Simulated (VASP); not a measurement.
# CuPd (Pm-3m) in VASP: further runs

The runs below take CuPd through single point, with PBEsol, LDA.

All numbers are computed with VASP 6.6.1; they aren't measurements. Logs are shortened: lines on timing, memory, paths and dates and some standing lists are left out, and cuts for length are marked.

**1. The cell of the first run**

It takes space group Pm-3m (No. 221, cubic). Conventional cell: a = 2.961 Å, b = 2.961 Å, c = 2.961 Å, α = 90.00°, β = 90.00°, γ = 90.00°. Within 3.4 Å of Cu (site symmetry m-3m) lie 8 Pd at 2.56 Å and 6 Cu at 2.96 Å. Pd (site symmetry m-3m) has 8 Cu at 2.56 Å and 6 Pd at 2.96 Å within 3.4 Å.

**2. Single point, PBEsol**

Input file INCAR:

```
SYSTEM = CuPd
PREC = Accurate
ENCUT = 600
EDIFF = 1E-6
ISMEAR = 1
SIGMA = 0.1
LREAL = .False.
LASPH = .True.
NELM = 120
ALGO = Normal
ISIF = 2
LWAVE = .False.
LCHARG = .False.
GGA = PS
NBANDS = 18
GGA_COMPAT = .False.
```

Input file KPOINTS:

```
Automatic mesh
0
Gamma
  9 9 9
  0 0 0
```

Input file POSCAR:

```
CuPd
1.0
    2.9611769275      0.0000000000      0.0000000000
    0.0000000000      2.9611769275      0.0000000000
    0.0000000000      0.0000000000      2.9611769275
Cu Pd
1 1
Direct
    0.0000000000      0.0000000000      0.0000000000
    0.5000000000      0.5000000000      0.5000000000
```

Potentials or basis: VASP PAW PBE potentials, release 64 (Cu, Pd).

Started as:

```sh
> cat potpaw_PBE.64/Cu/POTCAR potpaw_PBE.64/Pd/POTCAR > POTCAR
> mpirun -np 1 vasp_std > vasp.out
```

OUTCAR:

```text
SYSTEM = CuPd
   PREC = Accurate
   ENCUT = 600
   EDIFF = 1E-6
   ISMEAR = 1
   LREAL = .False.
   LASPH = .True.
   NELM = 120
   ISIF = 2
   GGA = PS

 ion  position               nearest neighbor table
   1  0.000  0.000  0.000-   2 2.56   2 2.56   2 2.56   2 2.56   2 2.56   2 2.56   2 2.56   2 2.56

   2  0.500  0.500  0.500-   1 2.56   1 2.56   1 2.56   1 2.56   1 2.56   1 2.56   1 2.56   1 2.56

  LATTYP: Found a simple cubic cell.
 ALAT       =     2.9611769275

  Lattice vectors:

 A1 = (   2.9611769275,   0.0000000000,   0.0000000000)
 A2 = (   0.0000000000,   2.9611769275,   0.0000000000)
 A3 = (   0.0000000000,   0.0000000000,   2.9611769275)

Analysis of symmetry for initial positions (statically):
=====================================================================
 Subroutine PRICEL returns:
 Original cell was already a primitive cell.

 Routine SETGRP: Setting up the symmetry group for a
 simple cubic supercell.

 Subroutine GETGRP returns: Found 48 space group operations
 (whereof 48 operations were pure point group operations)
 out of a pool of 48 trial point group operations.

The static configuration has the point symmetry O_h .

Analysis of symmetry for dynamics (positions and initial velocities):
=====================================================================
 Subroutine PRICEL returns:
 Original cell was already a primitive cell.

 Routine SETGRP: Setting up the symmetry group for a
 simple cubic supercell.

 Subroutine GETGRP returns: Found 48 space group operations
 (whereof 48 operations were pure point group operations)
 out of a pool of 48 trial point group operations.

The dynamic configuration has the point symmetry O_h .

 Subroutine INISYM returns: Found 48 space group operations
 (whereof 48 operations are pure point group operations),
 and found     1 'primitive' translations

----------------------------------------------------------------------------------------

                                     Primitive cell

  volume of cell :      25.9653

  direct lattice vectors                    reciprocal lattice vectors
     2.961176927  0.000000000  0.000000000     0.337703563  0.000000000  0.000000000
     0.000000000  2.961176927  0.000000000     0.000000000  0.337703563  0.000000000
     0.000000000  0.000000000  2.961176927     0.000000000  0.000000000  0.337703563

  length of vectors
     2.961176927  2.961176927  2.961176927     0.337703563  0.337703563  0.337703563

  position of ions in fractional coordinates (direct lattice)
     0.000000000  0.000000000  0.000000000
     0.500000000  0.500000000  0.500000000

  ion indices of the primitive-cell ions
   primitive index   ion index
                 1           1
                 2           2

----------------------------------------------------------------------------------------

 KPOINTS: Automatic mesh

Automatic generation of k-mesh.
 Grid dimensions read from file:
 generate k-points for:    9    9    9

 Generating k-lattice:

  Cartesian coordinates                     Fractional coordinates (reciprocal lattice)
     0.037522618  0.000000000  0.000000000     0.111111111  0.000000000  0.000000000
     0.000000000  0.037522618  0.000000000     0.000000000  0.111111111  0.000000000
     0.000000000  0.000000000  0.037522618     0.000000000  0.000000000  0.111111111

  Length of vectors
     0.037522618  0.037522618  0.037522618

  Shift w.r.t. Gamma in fractional coordinates (k-lattice)
     0.000000000  0.000000000  0.000000000

 Subroutine IBZKPT returns following result:
 ===========================================

 Found     35 irreducible k-points:

 Following reciprocal coordinates:
            Coordinates               Weight
  0.000000  0.000000  0.000000      1.000000
  0.111111  0.000000  0.000000      6.000000
  0.222222  0.000000  0.000000      6.000000
  0.333333  0.000000  0.000000      6.000000
  0.444444  0.000000  0.000000      6.000000
  0.111111  0.111111  0.000000     12.000000
[... 16 lines left out ...]
  0.333333  0.333333  0.111111     24.000000
  0.444444  0.333333  0.111111     48.000000
 [... further k-points ...]
   k-points           NKPTS =     35   k-points in BZ     NKDIM =     35   number of bands    NBANDS=     18
   number of dos      NEDOS =    301   number of ions     NIONS =      2
   total plane-waves  NPLWV =  13824
   dimension x,y,z NGX =    24 NGY =   24 NGZ =   24
   dimension x,y,z NGXF=    48 NGYF=   48 NGZF=   48
   ions per type =               1   1
   NGX,Y,Z   is equivalent  to a cutoff of  13.47, 13.47, 13.47 a.u.
   NGXF,Y,Z  is equivalent  to a cutoff of  26.95, 26.95, 26.95 a.u.
 SYSTEM =  CuPd
   PREC   = accura    normal or accurate (medium, high low for compatibility)
   ISTART =      0    job   : 0-new  1-cont  2-samecut
   ICHARG =      2    charge: 1-file 2-atom 10-const
   ISPIN  =      1    spin polarized calculation?
   LNONCOLLINEAR =      F non collinear calculations
   LSORBIT =      F    spin-orbit coupling
   LASPH  =      T    aspherical Exc in radial PAW
   ENCUT  =  600.0 eV  44.10 Ry    6.64 a.u.   5.91  5.91  5.91*2*pi/ulx,y,z
   NELM   =    120;   NELMIN=  2; NELMDL= -5     # of ELM steps
   EDIFF  = 0.1E-05   stopping-criterion for ELM
   LREAL  =      F    real-space projection
   EDIFFG = 0.1E-04   stopping-criterion for IOM
   NSW    =      0    number of steps for IOM
   IBRION =     -1    ionic relax: 0-MD 1-quasi-New 2-CG
   NFREE  =      0    steps in history (QN), initial steepest desc. (CG)
   ISIF   =      2    stress and relaxation
   ISYM   =      2    0-nonsym 1-usesym 2-fastsym
   POTIM  = 0.5000    time-step for ionic-motion
   TEBEG  =    0.0;   TEEND  =   0.0 temperature during run
   PSTRESS=    0.0 pullay stress
   NELECT =      21.0000    total number of electrons
   NUPDOWN=      -1.0000    fix difference up-down
   EMIN   =  10.00;   EMAX   =-10.00  energy-range for DOS
   EFERMI =   0.00;   METHOD = LEGACY
   ISMEAR =     1;   SIGMA  =   0.10  broadening in eV -4-tet -1-fermi 0-gaus
   EFERMI_NEDOS =   21; number of points for ismear=-14 and -15
   IALGO  =     38    algorithm
   IMIX   =      4    mixing-type and parameters
     AMIX     =   0.40;   BMIX     =  1.00
     AMIX_MAG =   1.60;   BMIX_MAG =  1.00
  volume/ion in A,a.u.               =      12.98        87.61
  Fermi-wavevector in a.u.,A,eV,Ry     =   1.525282  2.882366 31.653766  2.326486
  Thomas-Fermi vector in A             =   2.633474
   LORBIT       =      0    0 simple, 1 ext, 2 COOP (PROOUT), +10 PAW based schemes
   GGA     = PS    functional components
   LHFCALC =     F    Hartree Fock is set to
   AEXX    =    0.0000 exact exchange contribution
   IVDW    =     0    specifies the selected vdW correction
   LEPSILON=     F    determine dielectric tensor
   LRPA    =     F    only Hartree local field effects (RPA)
 non-spin polarized calculation
 Methfessel and Paxton  Order N= 1 SIGMA  =   0.10
  energy-cutoff  :      600.00
  volume of cell :       25.97
 maximum number of plane-waves:       883
 NGX is ok and might be reduce to    24
   NGX = 11   NGY = 11   NGZ = 11

 number of electron      21.0000021 magnetization

 Free energy of the ion-electron system (eV)
  ---------------------------------------------------
  ext. energy  EPLUGINS =         0.00000000
  ---------------------------------------------------
  free energy    TOTEN  =       -10.48412183 eV

  energy without entropy =      -10.48349635  energy(sigma->0) =      -10.48391333

 E-fermi :   8.5262     XC(G=0): -13.2931

 val. band max:        8.5026295069   @ k =   0.4444   0.4444   0.0000
 cond. band min:       8.5533168658   @ k =   0.3333   0.3333   0.0000
 fundamental gap:      0.0506873589
 Fermi energy:         8.5262311675

 k-point     1 :       0.0000    0.0000    0.0000
  band No.  band energies     occupation
      1       0.5664      2.00000
      2       3.8711      2.00000
      3       3.8711      2.00000
      4       6.0481      2.00000
      5       6.0481      2.00000
      6       6.0481      2.00000
[... 10 lines left out ...]
     17      25.9840      0.00000
     18      30.7639      0.00000

 k-point     2 :       0.1111    0.0000    0.0000
  band No.  band energies     occupation
      1       0.8082      2.00000
      2       3.9686      2.00000
      3       3.9942      2.00000
      4       6.0463      2.00000
      5       6.0463      2.00000
      6       6.1119      2.00000
[... 10 lines left out ...]
     17      27.2629      0.00000
     18      30.4098      0.00000

 k-point     3 :       0.2222    0.0000    0.0000
  band No.  band energies     occupation
      1       1.5015      2.00000
      2       4.2496      2.00000
      3       4.3028      2.00000
      4       6.0571      2.00000
      5       6.0571      2.00000
      6       6.2945      2.00000
[... 10 lines left out ...]
     17      29.8232      0.00000
     18      30.3401      0.00000

 k-point     4 :       0.3333    0.0000    0.0000
  band No.  band energies     occupation
      1       2.5327      2.00000
      2       4.6007      2.00000
      3       4.6737      2.00000
      4       6.1216      2.00000
      5       6.1216      2.00000
      6       6.5666      2.00000
[... 375 lines left out ...]
      4       5.4842      2.00000
      5       5.7871      2.00000
      6       6.1313      2.00000
[... 10 lines left out ...]
     17      26.9532      0.00000
     18      29.2984      0.00000

 k-point    23 :       0.3333    0.3333    0.1111
  band No.  band energies     occupation
      1       3.5204      2.00000
      2       4.4288      2.00000
      3       5.2295      2.00000
      4       5.5144      2.00000
      5       5.9246      2.00000
      6       6.2623      2.00000
[... 10 lines left out ...]
     17      26.3453      0.00000
     18      27.7812      0.00000

 k-point    24 :       0.4444    0.3333    0.1111
  band No.  band energies     occupation
      1       3.5723      2.00000
      2       4.3436      2.00000
      3       5.1540      2.00000
      4       5.2851      2.00000
      5       6.4402      2.00000
      6       6.6503      2.00000
[... 10 lines left out ...]
     17      25.8502      0.00000
     18      28.5244      0.00000

 [... further k-points ...]
[... 5 lines left out ...]
  --------------------------------------------------------------------------------------
  -------------------------------------------------------------------------------------
  Total        0.0146233      0.0146233      0.0146233      0.0000000      0.0000000      0.0000000
  in kB        0.9023237      0.9023237      0.9023237      0.0000000      0.0000000      0.0000000
  external PRESSURE =       0.9023237 kB  Pullay stress =       0.0000000 kB

 VOLUME and BASIS-vectors are now :
 -----------------------------------------------------------------------------
  energy-cutoff  :      600.00
  volume of cell :       25.97
      direct lattice vectors                 reciprocal lattice vectors
     2.961176927  0.000000000  0.000000000     0.337703563  0.000000000  0.000000000
     0.000000000  2.961176927  0.000000000     0.000000000  0.337703563  0.000000000
     0.000000000  0.000000000  2.961176927     0.000000000  0.000000000  0.337703563

 POSITION                                       TOTAL-FORCE (eV/Angst)
 -----------------------------------------------------------------------------------
      0.00000      0.00000      0.00000         0.000000      0.000000      0.000000
      1.48059      1.48059      1.48059         0.000000      0.000000      0.000000
 -----------------------------------------------------------------------------------
    total drift:                                0.000000      0.000000     -0.000000

  FREE ENERGIE OF THE ION-ELECTRON SYSTEM (eV)
  ---------------------------------------------------
  free  energy   TOTEN  =       -10.4841218259 eV

  energy  without entropy=      -10.4834963483  energy(sigma->0) =      -10.48391333
```

Wall time 14 s (1 thread of Intel Xeon (Emerald Rapids), shared host); peak memory 0.15 GiB.

Results:

* Free energy: -10.4841 eV
* Pressure: 0.1 GPa
* Band gap on the k mesh: zero (an odd number of electrons rules out a gap without spin polarisation)

Caveat: the PAW data sets were made with another functional, which shifts forces and pressure a little.

**3. Single point, LDA**

This run uses another cell than the first one, of 12.57 Å³/atom.

Input file INCAR:

```
SYSTEM = CuPd
PREC = Accurate ; ENCUT = 600
EDIFF = 1E-6 ; ISMEAR = 1
SIGMA = 0.1 ; LREAL = .False.
LASPH = .True. ; NELM = 120
ALGO = Normal ; ISIF = 2
LWAVE = .False. ; LCHARG = .False.
NBANDS = 18 ; GGA_COMPAT = .False.
```

Input file KPOINTS:

```
regular mesh
0
Gamma
  9 9 9
  0 0 0
```

Input file POSCAR:

```
CuPd
1.0
    2.9293950758      0.0000000000      0.0000000000
    0.0000000000      2.9293950758      0.0000000000
    0.0000000000      0.0000000000      2.9293950758
Cu Pd
1 1
Direct
    0.0000000000      0.0000000000      0.0000000000
    0.5000000000      0.5000000000      0.5000000000
```

Potentials or basis: VASP PAW LDA potentials, release 64 (Cu, Pd).

Started as:

```sh
> cat potpaw_LDA.64/Cu/POTCAR potpaw_LDA.64/Pd/POTCAR > POTCAR
> mpirun -np 1 vasp_std > vasp.out
```

It took 16 s on 1 thread of Intel Xeon (Emerald Rapids), shared host; peak memory 0.14 GiB.

The run converged. Its results:

- Free energy: -11.4125 eV
- Pressure: 0.6 GPa
- Band gap on the k mesh: zero (an odd number of electrons rules out a gap without spin polarisation)

Levels at points of the mesh, in eV from the Fermi level:
```
           k point  band 7  band 8  band 9  band 10  band 11  band 12  band 13  band 14  band 15  band 16
(0.00, 0.00, 0.00)   -1.16   -1.16   -0.08    -0.08    -0.08     9.19     9.19     9.19    16.73    16.73
```

The gap in the log of VASP goes by the Fermi energy; the results here count the filled bands.